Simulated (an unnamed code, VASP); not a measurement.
## Te24Mo11W (Mo0.91W0.09Te2, orthorhombic Td): VASP beside the unnamed code

One calculation is typed for both programs; each brings its own data sets. How far apart do they land? The cell is invented: As first built, before any earlier steps moved the atoms or strained the cell (in the runner's words): 3x1x1 conventional cells of the Te2W type (36 atoms: 11 Mo, 24 Te, 1 W); Mo/W share their sites, the best of 600 random draws by like-pair counts in two shells; start lattice of Te2W; atoms moved at random by 0.02 A. It may not be a known or stable phase. Of the first pair: The structure shown is the start of the unnamed-code relaxation below; VASP solves that cell, so the two are compared at the walk's first step.

Program: the unnamed code. Level of theory: plane waves, with VASP 6.6.1 beside it; PBE. Results are calculated unless marked as measured.

## (1) The structure

The cell holds 36 atoms: 11 Mo, 24 Te and 1 W. Cell: a = 10.488 Å, b = 6.282 Å, c = 14.070 Å, α = 90.0°, β = 90.0°, γ = 90.0°. It derives from Te2W (Te2W type, space group 31), repeated 3×1×1. As first built, before any earlier steps moved the atoms or strained the cell (in the runner's words): 3x1x1 conventional cells of the Te2W type (36 atoms: 11 Mo, 24 Te, 1 W); Mo/W share their sites, the best of 600 random draws by like-pair counts in two shells; start lattice of Te2W; atoms moved at random by 0.02 A.

## (2) the unnamed code: relaxation, PBE

The unnamed code runs on its default PAW (the set named soft_2) files.

The two programs are compared at the cell with which this relaxation starts, whose forces are those of its first step.

The input, input.yaml:

```yaml
crystal:
  lattice:
    - [10.488, 0.0, 0.0]
    - [0.0, 6.282, 0.0]
    - [0.0, 0.0, 14.07]
  atoms:
    - { symbol: Mo, position: [0.00198, 0.45846, 0.01347] }
    - { symbol: Mo, position: [0.16586, 0.09806, 0.99953] }
    - { symbol: Mo, position: [0.00123, 0.90024, 0.50021] }
    - { symbol: Mo, position: [0.33354, 0.45849, 0.0143] }
    - { symbol: Mo, position: [0.50149, 0.54128, 0.51481] }
    - { symbol: Mo, position: [0.49795, 0.0974, 0.99921] }
    - { symbol: Mo, position: [0.3345, 0.89504, 0.50109] }
    - { symbol: Mo, position: [0.66697, 0.45644, 0.01373] }
    - { symbol: Mo, position: [0.83436, 0.54217, 0.51212] }
    - { symbol: Mo, position: [0.83207, 0.09667, 0.99994] }
    - { symbol: Mo, position: [0.6655, 0.90204, 0.4993] }
    - { symbol: Te, position: [0.16619, 0.70993, 0.9032] }
    - { symbol: Te, position: [0.9991, 0.2943, 0.40169] }
    - { symbol: Te, position: [0.997, 0.64407, 0.65429] }
    - { symbol: Te, position: [0.16398, 0.35889, 0.15609] }
    - { symbol: Te, position: [0.16711, 0.14663, 0.61043] }
    - { symbol: Te, position: [0.99891, 0.85445, 0.10866] }
    - { symbol: Te, position: [0.00052, 0.19986, 0.85839] }
    - { symbol: Te, position: [0.16785, 0.79912, 0.36266] }
    - { symbol: Te, position: [0.50224, 0.70573, 0.90297] }
    - { symbol: Te, position: [0.33203, 0.29181, 0.40395] }
    - { symbol: Te, position: [0.3306, 0.64719, 0.65609] }
    - { symbol: Te, position: [0.49975, 0.35829, 0.15837] }
    - { symbol: Te, position: [0.50057, 0.15377, 0.61028] }
    - { symbol: Te, position: [0.33218, 0.85489, 0.10798] }
    - { symbol: Te, position: [0.33516, 0.1998, 0.85932] }
    - { symbol: Te, position: [0.50016, 0.80055, 0.36177] }
    - { symbol: Te, position: [0.83494, 0.70654, 0.90319] }
    - { symbol: Te, position: [0.66487, 0.29473, 0.39984] }
    - { symbol: Te, position: [0.66851, 0.6441, 0.65274] }
    - { symbol: Te, position: [0.83441, 0.35307, 0.15444] }
    - { symbol: Te, position: [0.82993, 0.14592, 0.61093] }
    - { symbol: Te, position: [0.66651, 0.85262, 0.10966] }
    - { symbol: Te, position: [0.66774, 0.19508, 0.85919] }
    - { symbol: Te, position: [0.82827, 0.7992, 0.35921] }
    - { symbol: W, position: [0.16628, 0.54318, 0.51675] }
kpoints:
  mp_grid: { grid: [2, 4, 2], shift: [0.5, 0.5, 0.5] }
hamiltonian:
  xc: pbe
scf:
  occupations: { method: methfessel_paxton, width: 0.15 }
output:
  forces: true
  stress: true
relax:
  f_tol: 0.02
  max_steps: 45
  cell: { stress_tol: 0.1 }
```

Command:

```
> dft run input.yaml --threads 8 --pin off --max-ram 15360MiB --backend cpu --events-out ev --progress --plain --runs-dir out
```

Numbers of over 12 decimals in the logs are rounded to 6 here.

Output:

```text
The last accepted step is kept in <dir> (removed where the run ends without a failure and the disk answers)
Engine: dft, x86_64-unknown-linux-gnu
Pseudopotentials: kind: paw
Pseudopotential: Mo, paw, valence charge 14, recommended cutoff 420 eV (normal), Mo.paw
Pseudopotential: Te, paw, valence charge 16, recommended cutoff 420 eV (normal), Te.paw
Pseudopotential: W, paw, valence charge 14, recommended cutoff 420 eV (normal), W.paw
Functional definition: PBE
  parameter kappa = 0.804
  parameter beta = 0.066725
  exchange = pbe_x(kappa = kappa, mu = beta*pi^2/3)
  correlation = pbe_c(beta = beta)
Crystal: 36 atoms, lattice volume = 927.011 Å³
Basis set: ecut = 420 eV, 18177 PW (Γ), exchange–correlation on 144×90×192 points (8 copies of the dense FFT grid, shifted against one another)
Bands: 332, of which v1, the nominal top of the filled ones, is band 276 counted from 1 (275 counted from 0)
Symmetry: 1 space group operations
Space group: P1 (ITA 1), of the structure as read, at distance tolerance 9.8e-5 Å
k-points: 8 of 16 (time reversal used)
Non-local potential: Mo, projectors of the file, l = 0: 3, l = 1: 2, l = 2: 2, l = 3: 1
Non-local potential: Te, projectors of the file, l = 0: 2, l = 1: 2, l = 2: 2, l = 3: 2
Non-local potential: W, projectors of the file, l = 0: 3, l = 1: 2, l = 2: 2, l = 3: 1
PAW form: soft (Blöchl's): semilocal exchange-correlation on the pseudo side does not see the compensation charge
PAW one-centre angular grid: Mo, 590 points (default); XC on 64 Gauss nodes
PAW one-centre angular grid: Te, 590 points (default); XC on 64 Gauss nodes
PAW one-centre angular grid: W, 590 points (default); XC on 64 Gauss nodes
Initial density: superposition of atomic densities (neutral atoms: chi_scale 0, normalization atom), corrected by the library's trained network
Initial wavefunctions: pseudopotential atomic-orbital guess
Functional: x = pbe(κ = 0.804, μ = 0.219515), c = pbe(β = 0.066725)
SCF iter   1: F=—  HF=-232428.102587 eV  |F-HF|=—  |Δ(HF+E_count)|=         —  Δρ=4.79e-3  dr2=3.02e-1  ethr=1.77e-3  ⟨swp⟩=6.0  Hψ=11160  notcnv=0  defer=5
preconditioner: auto → LDOS  [metal: Δε(μ)=0.046 eV  Ē_g=7.129 eV  σ=0.150 eV  W_gap=0.26  n_scr=254 (ndim 8)  ℏωp=17.9 eV  f_vac=0.033  D(μ)=9.16/eV (n_scr^D=38)  β→1.0]
SCF iter   2: F=—  HF=-232428.223931 eV  |F-HF|=—  |Δ(HF+E_count)|=   1.21e-1  S|Δr|=    0.00e0  Δρ=5.10e-3  dr2=9.33e-1  ethr=5.47e-5  ⟨swp⟩=2.0  Hψ=3716  notcnv=0  defer=8
SCF iter   3: F=—  HF=-232428.137649 eV  |F-HF|=—  |Δ(HF+E_count)|=   8.63e-2  S|Δr|=    0.00e0  Δρ=1.66e-3  dr2=8.34e-2  ethr=5.47e-5  ⟨swp⟩=2.0  Hψ=3003  notcnv=0  defer=8
SCF iter   4: F=—  HF=-232428.129263 eV  |F-HF|=—  |Δ(HF+E_count)|=   8.39e-3  S|Δr|=    0.00e0  Δρ=4.94e-4  dr2=7.27e-3  ethr=1.51e-5  ⟨swp⟩=2.0  Hψ=2963  notcnv=0  defer=8
SCF iter   5: F=—  HF=-232428.128571 eV  |F-HF|=—  |Δ(HF+E_count)|=   6.93e-4  S|Δr|=    0.00e0  Δρ=1.53e-4  dr2=6.17e-4  ethr=1.32e-6  ⟨swp⟩=2.0  Hψ=2971  notcnv=0  defer=8
SCF iter   6: F=—  HF=-232428.128525 eV  |F-HF|=—  |Δ(HF+E_count)|=   4.53e-5  S|Δr|=    0.00e0  Δρ=4.53e-5  dr2=8.11e-5  ethr=1.12e-7  ⟨swp⟩=2.0  Hψ=3063  notcnv=0  defer=8
SCF iter   7: F=—  HF=-232428.129329 eV  |F-HF|=—  |Δ(HF+E_count)|=   8.03e-4  S|Δr|=    0.00e0  Δρ=1.80e-5  dr2=1.24e-5  ethr=1.47e-8  ⟨swp⟩=1.2  Hψ=2659  notcnv=0  defer=8
SCF iter   8: F=—  HF=-232428.129329 eV  |F-HF|=—  |Δ(HF+E_count)|=   2.33e-7  S|Δr|=    0.00e0  Δρ=1.16e-5  dr2=4.29e-6  ethr=2.25e-9  ⟨swp⟩=2.0  Hψ=2902  notcnv=0  defer=8
SCF iter   9: F=—  HF=-232428.129329 eV  |F-HF|=—  |Δ(HF+E_count)|=   2.84e-7  S|Δr|=    0.00e0  Δρ=3.46e-6  dr2=4.51e-7  ethr=7.77e-10  ⟨swp⟩=2.0  Hψ=2857  notcnv=0  defer=8
SCF iter  10: F=-232428.129329 eV  HF=-232428.129329 eV  |F-HF|=2.92e-8  |Δ(HF+E_count)|=   2.96e-8  S|Δr|=    0.00e0  Δρ=1.56e-6  dr2=4.49e-8  ethr=1.81e-11  ⟨swp⟩=4.0  Hψ=6654  notcnv=0
SCF 1 converged in 10 iterations: F = -232428.129329 eV  dr2 = 4.49e-8
  greatest PAW one-centre occupation: 1.000 electrons in one spin orbital (limit 2), on the W atom at site 35 (counted from 0), in its partial waves of l = 0
relax step   1: F+E_penalty+E_count = -232428.12932868 eV  Δ(F+E_penalty+E_count) = +0.000e0 eV  max|allowed force component| = 7.442e-1 eV/Å  Δτ_max = 0.0000 Å  P = +1.680 GPa  Ω = 927.011 Å³  (10 SCF iters, dr2 threshold 1.00e-7 eV, accepted)
Crystal: 36 atoms, lattice volume = 1003.823 Å³
Basis set: ecut = 420 eV, 19551 PW (Γ), exchange–correlation on 144×90×192 points (8 copies of the dense FFT grid, shifted against one another)
Initial density: handed on by an earlier stage of this run
Initial wavefunctions: those handed on with the density
iter 1 solved again at ethr=1.64e-4 eV; its pass at ethr=3.10e-3 eV (dr2=9.07e-1 eV) is discarded
[...]
SCF iter   4: F=—  HF=-232428.759851 eV  |F-HF|=—  |Δ(HF+E_count)|=   4.80e-7  S|Δr|=    0.00e0  Δρ=1.90e-5  dr2=1.94e-5  ethr=1.34e-8  ⟨swp⟩=2.0  Hψ=2806  notcnv=0
SCF iter   5: F=—  HF=-232428.760438 eV  |F-HF|=—  |Δ(HF+E_count)|=   5.87e-4  S|Δr|=    0.00e0  Δρ=7.32e-6  dr2=1.56e-6  ethr=3.52e-9  ⟨swp⟩=2.0  Hψ=3214  notcnv=0
[...]
SCF converged after 8 iterations
Stability not checked: this state was not tested for a lower state beside it, because cold or Methfessel-Paxton smearing, or corrected tetrahedra, fill the levels in a way that the test cannot read (fill_not_monotonic; see scf.lower_state_search)
Free energy (F): -232428.760439 eV
Harris-Foulkes:  -232428.760439 eV  (|F-HF|=1.14e-9)
Internal energy: -232428.804418 eV  (E = F + TS)
E sigma→0 (E₀):  -232428.771433 eV
Entropy (-TS):   0.043979 eV (1.222 meV/atom)
Fermi energy:    10.489842 eV
Step filling:    the computed levels leave a gap of 0.2701 eV = 1.8 smearing widths at the electron count; against every level under it full and every level over it empty, smearing changes F+E_penalty+E_count by +14.818 meV and its σ→0 estimate by +3.824 meV
--- Per-component energies (eV) ---
  E_band       = -8099.764902
  E_kinetic    = 9638.799492
  E_local      = -58812.114397  (includes V_loc(G=0)·N_el)
  E_nonlocal   = -5864.290650
  E_hartree    = 31517.062428
  E_xc         = -5267.288171
  E_vxc        = -5256.257342  (∫ρ·V_xc dr)
  E_paw        = -155681.679769  (= ΣΔE_a)
  E_vpaw       = -10840.022705  (= ΣTr[D̂ρ^β])
  E_aug_tail   = -0.003879  (compensation charges beyond the density's cutoff)
  E_ewald      = -47959.289471
  E_smearing   = 0.043979  (= −TS)
  E_closure    = -0.000000  (closes the sum)
  Σ components = -232428.760439   (vs F -232428.760439, Δ=0.00e0)
--- Forces (eV/Å), atoms counted from 1 ---
  atom   1  Mo    -0.00016223    -0.00173207     0.00279449
  atom   2  Mo    -0.00015258    -0.00113813    -0.00153286
  atom   3  Mo     0.00113776     0.00040266     0.00596128
  atom   4  Mo     0.00004407    -0.00086632     0.00237497
  atom   5  Mo    -0.00183903     0.00334043     0.00161599
  atom   6  Mo     0.00007850    -0.00095396    -0.00158275
  atom   7  Mo    -0.00111966    -0.00149165     0.00527552
  atom   8  Mo    -0.00008902    -0.00105310     0.00198656
  atom   9  Mo     0.00203151     0.00292566     0.00174184
  atom  10  Mo     0.00012362    -0.00017638    -0.00200705
  atom  11  Mo    -0.00006857    -0.00094444     0.00016244
  atom  12  Te    -0.00039395     0.00214815     0.00058203
  atom  13  Te    -0.00079497     0.00042765    -0.00035517
  atom  14  Te     0.00129550     0.00215529    -0.00047126
  atom  15  Te    -0.00012687    -0.00101084    -0.00035972
  atom  16  Te    -0.00023270     0.00521682    -0.00542648
  atom  17  Te    -0.00015997    -0.00233541    -0.00088224
  atom  18  Te    -0.00019374    -0.00080973     0.00010329
  atom  19  Te     0.00018837    -0.00007483     0.00053967
  atom  20  Te    -0.00000724     0.00231202     0.00053648
  atom  21  Te     0.00169942     0.00218451     0.00000674
  atom  22  Te    -0.00080390     0.00133733    -0.00167164
  atom  23  Te    -0.00008463    -0.00182812     0.00004029
  atom  24  Te     0.00078500     0.00101795    -0.00201429
[...]
atom  29  Te    -0.00010393     0.00425998     0.00291105
  atom  30  Te     0.00020718    -0.00308206    -0.00446727
  atom  31  Te    -0.00011797    -0.00035964    -0.00082515
  atom  32  Te    -0.00066489     0.00169237    -0.00174657
  atom  33  Te     0.00027586    -0.00286395    -0.00077317
  atom  34  Te     0.00037502    -0.00112725     0.00020964
  atom  35  Te    -0.00099113     0.00127629    -0.00086981
  atom  36  W     -0.00070830    -0.00643761    -0.00153697
  max |Σ_I F_I| component: 4.32e-6 eV/Å
--- Stress (GPa, compression-positive) ---
        0.011302       0.001566      -0.000088
        0.001566       0.004293      -0.003111
       -0.000088      -0.003111       0.070769
  P = ⅓ Tr σ = 0.0288 GPa (0.288 kbar)
--- Relaxed structure (7 steps of the walk, 6 accepted, 1 SCFs on fresh bases) ---
  F+E_penalty+E_count = -232428.76043858 eV   max|allowed force component| = 6.438e-3 eV/Å   (the final SCF, on the basis selected at the relaxed cell)
  cell:  # Å, volume = 1031.6990 Å³
    - [10.430464, -0.000198817, 0.000271991]
    - [-0.000119085, 6.365719, -0.00427375]
    - [0.000364885, -0.00957207, 15.538249]
  atoms:
    - { symbol: Mo, position: [-0.000179715, 0.454644, 0.013453] }
    - { symbol: Mo, position: [0.166494, 0.093412, 1.000220] }
    - { symbol: Mo, position: [1.226721635049398e-5, 0.906146, 0.500250] }
    - { symbol: Mo, position: [0.333161, 0.454646, 0.013460] }
    - { symbol: Mo, position: [0.500490, 0.545137, 0.513696] }
    - { symbol: Mo, position: [0.499844, 0.093423, 1.000234] }
    - { symbol: Mo, position: [0.332592, 0.906166, 0.500260] }
    - { symbol: Mo, position: [0.666500, 0.454641, 0.013469] }
    - { symbol: Mo, position: [0.832089, 0.545141, 0.513687] }
    - { symbol: Mo, position: [0.833146, 0.093406, 1.000231] }
    - { symbol: Mo, position: [0.666293, 0.906246, 0.500456] }
    - { symbol: Te, position: [0.166509, 0.702892, 0.912280] }
    - { symbol: Te, position: [0.999589, 0.297093, 0.412601] }
    - { symbol: Te, position: [0.999009, 0.649435, 0.640622] }
    - { symbol: Te, position: [0.166478, 0.350956, 0.140127] }
    - { symbol: Te, position: [0.166297, 0.156426, 0.601653] }
    - { symbol: Te, position: [0.999813, 0.845088, 0.101375] }
    - { symbol: Te, position: [-0.000172479, 0.196806, 0.873565] }
    - { symbol: Te, position: [0.166311, 0.802281, 0.372913] }
    - { symbol: Te, position: [0.499842, 0.702893, 0.912307] }
    - { symbol: Te, position: [0.333013, 0.297055, 0.412596] }
    - { symbol: Te, position: [0.333570, 0.649474, 0.640641] }
    - { symbol: Te, position: [0.499815, 0.351008, 0.140140] }
    - { symbol: Te, position: [0.499634, 0.155207, 0.601579] }
    - { symbol: Te, position: [0.333154, 0.845125, 0.101376] }
    - { symbol: Te, position: [0.333189, 0.196828, 0.873570] }
    - { symbol: Te, position: [0.499784, 0.801962, 0.373787] }
    - { symbol: Te, position: [0.833164, 0.702915, 0.912296] }
    - { symbol: Te, position: [0.666295, 0.296250, 0.412248] }
    - { symbol: Te, position: [0.666288, 0.650056, 0.640580] }
    - { symbol: Te, position: [0.833156, 0.350947, 0.140142] }
    - { symbol: Te, position: [0.832954, 0.155192, 0.601568] }
    - { symbol: Te, position: [0.666483, 0.845104, 0.101398] }
    - { symbol: Te, position: [0.666503, 0.196847, 0.873560] }
    - { symbol: Te, position: [0.832823, 0.801990, 0.373783] }
    - { symbol: W, position: [0.166318, 0.547173, 0.513679] }
```

Run time: 8.5 min. Hardware: 8 threads of Intel Xeon at 2.70GHz, shared host; peak memory 11 GiB.

Reading the cycles: dr2 is the Hartree energy of the density residual (eV), the measure of convergence; HF is the Harris–Foulkes estimate of the energy, which meets the free energy F at convergence.

(Continued in part 2 of 2.)

[Lines on the potential files, build, host, timing and source positions are cut from VASP's logs without a mark.]

[Logs are printed without paths, hosts, clocks, repeated set-up lines and the standing remarks that a program may print on its own settings, such as how far it seeks lower states.]

[Hosts, paths, dates, database ids (printed as entryN), source tags and the programs' standing remarks are cut or masked in the printed files.]

[VASP runs that did not converge can be left out without a line of their own.]
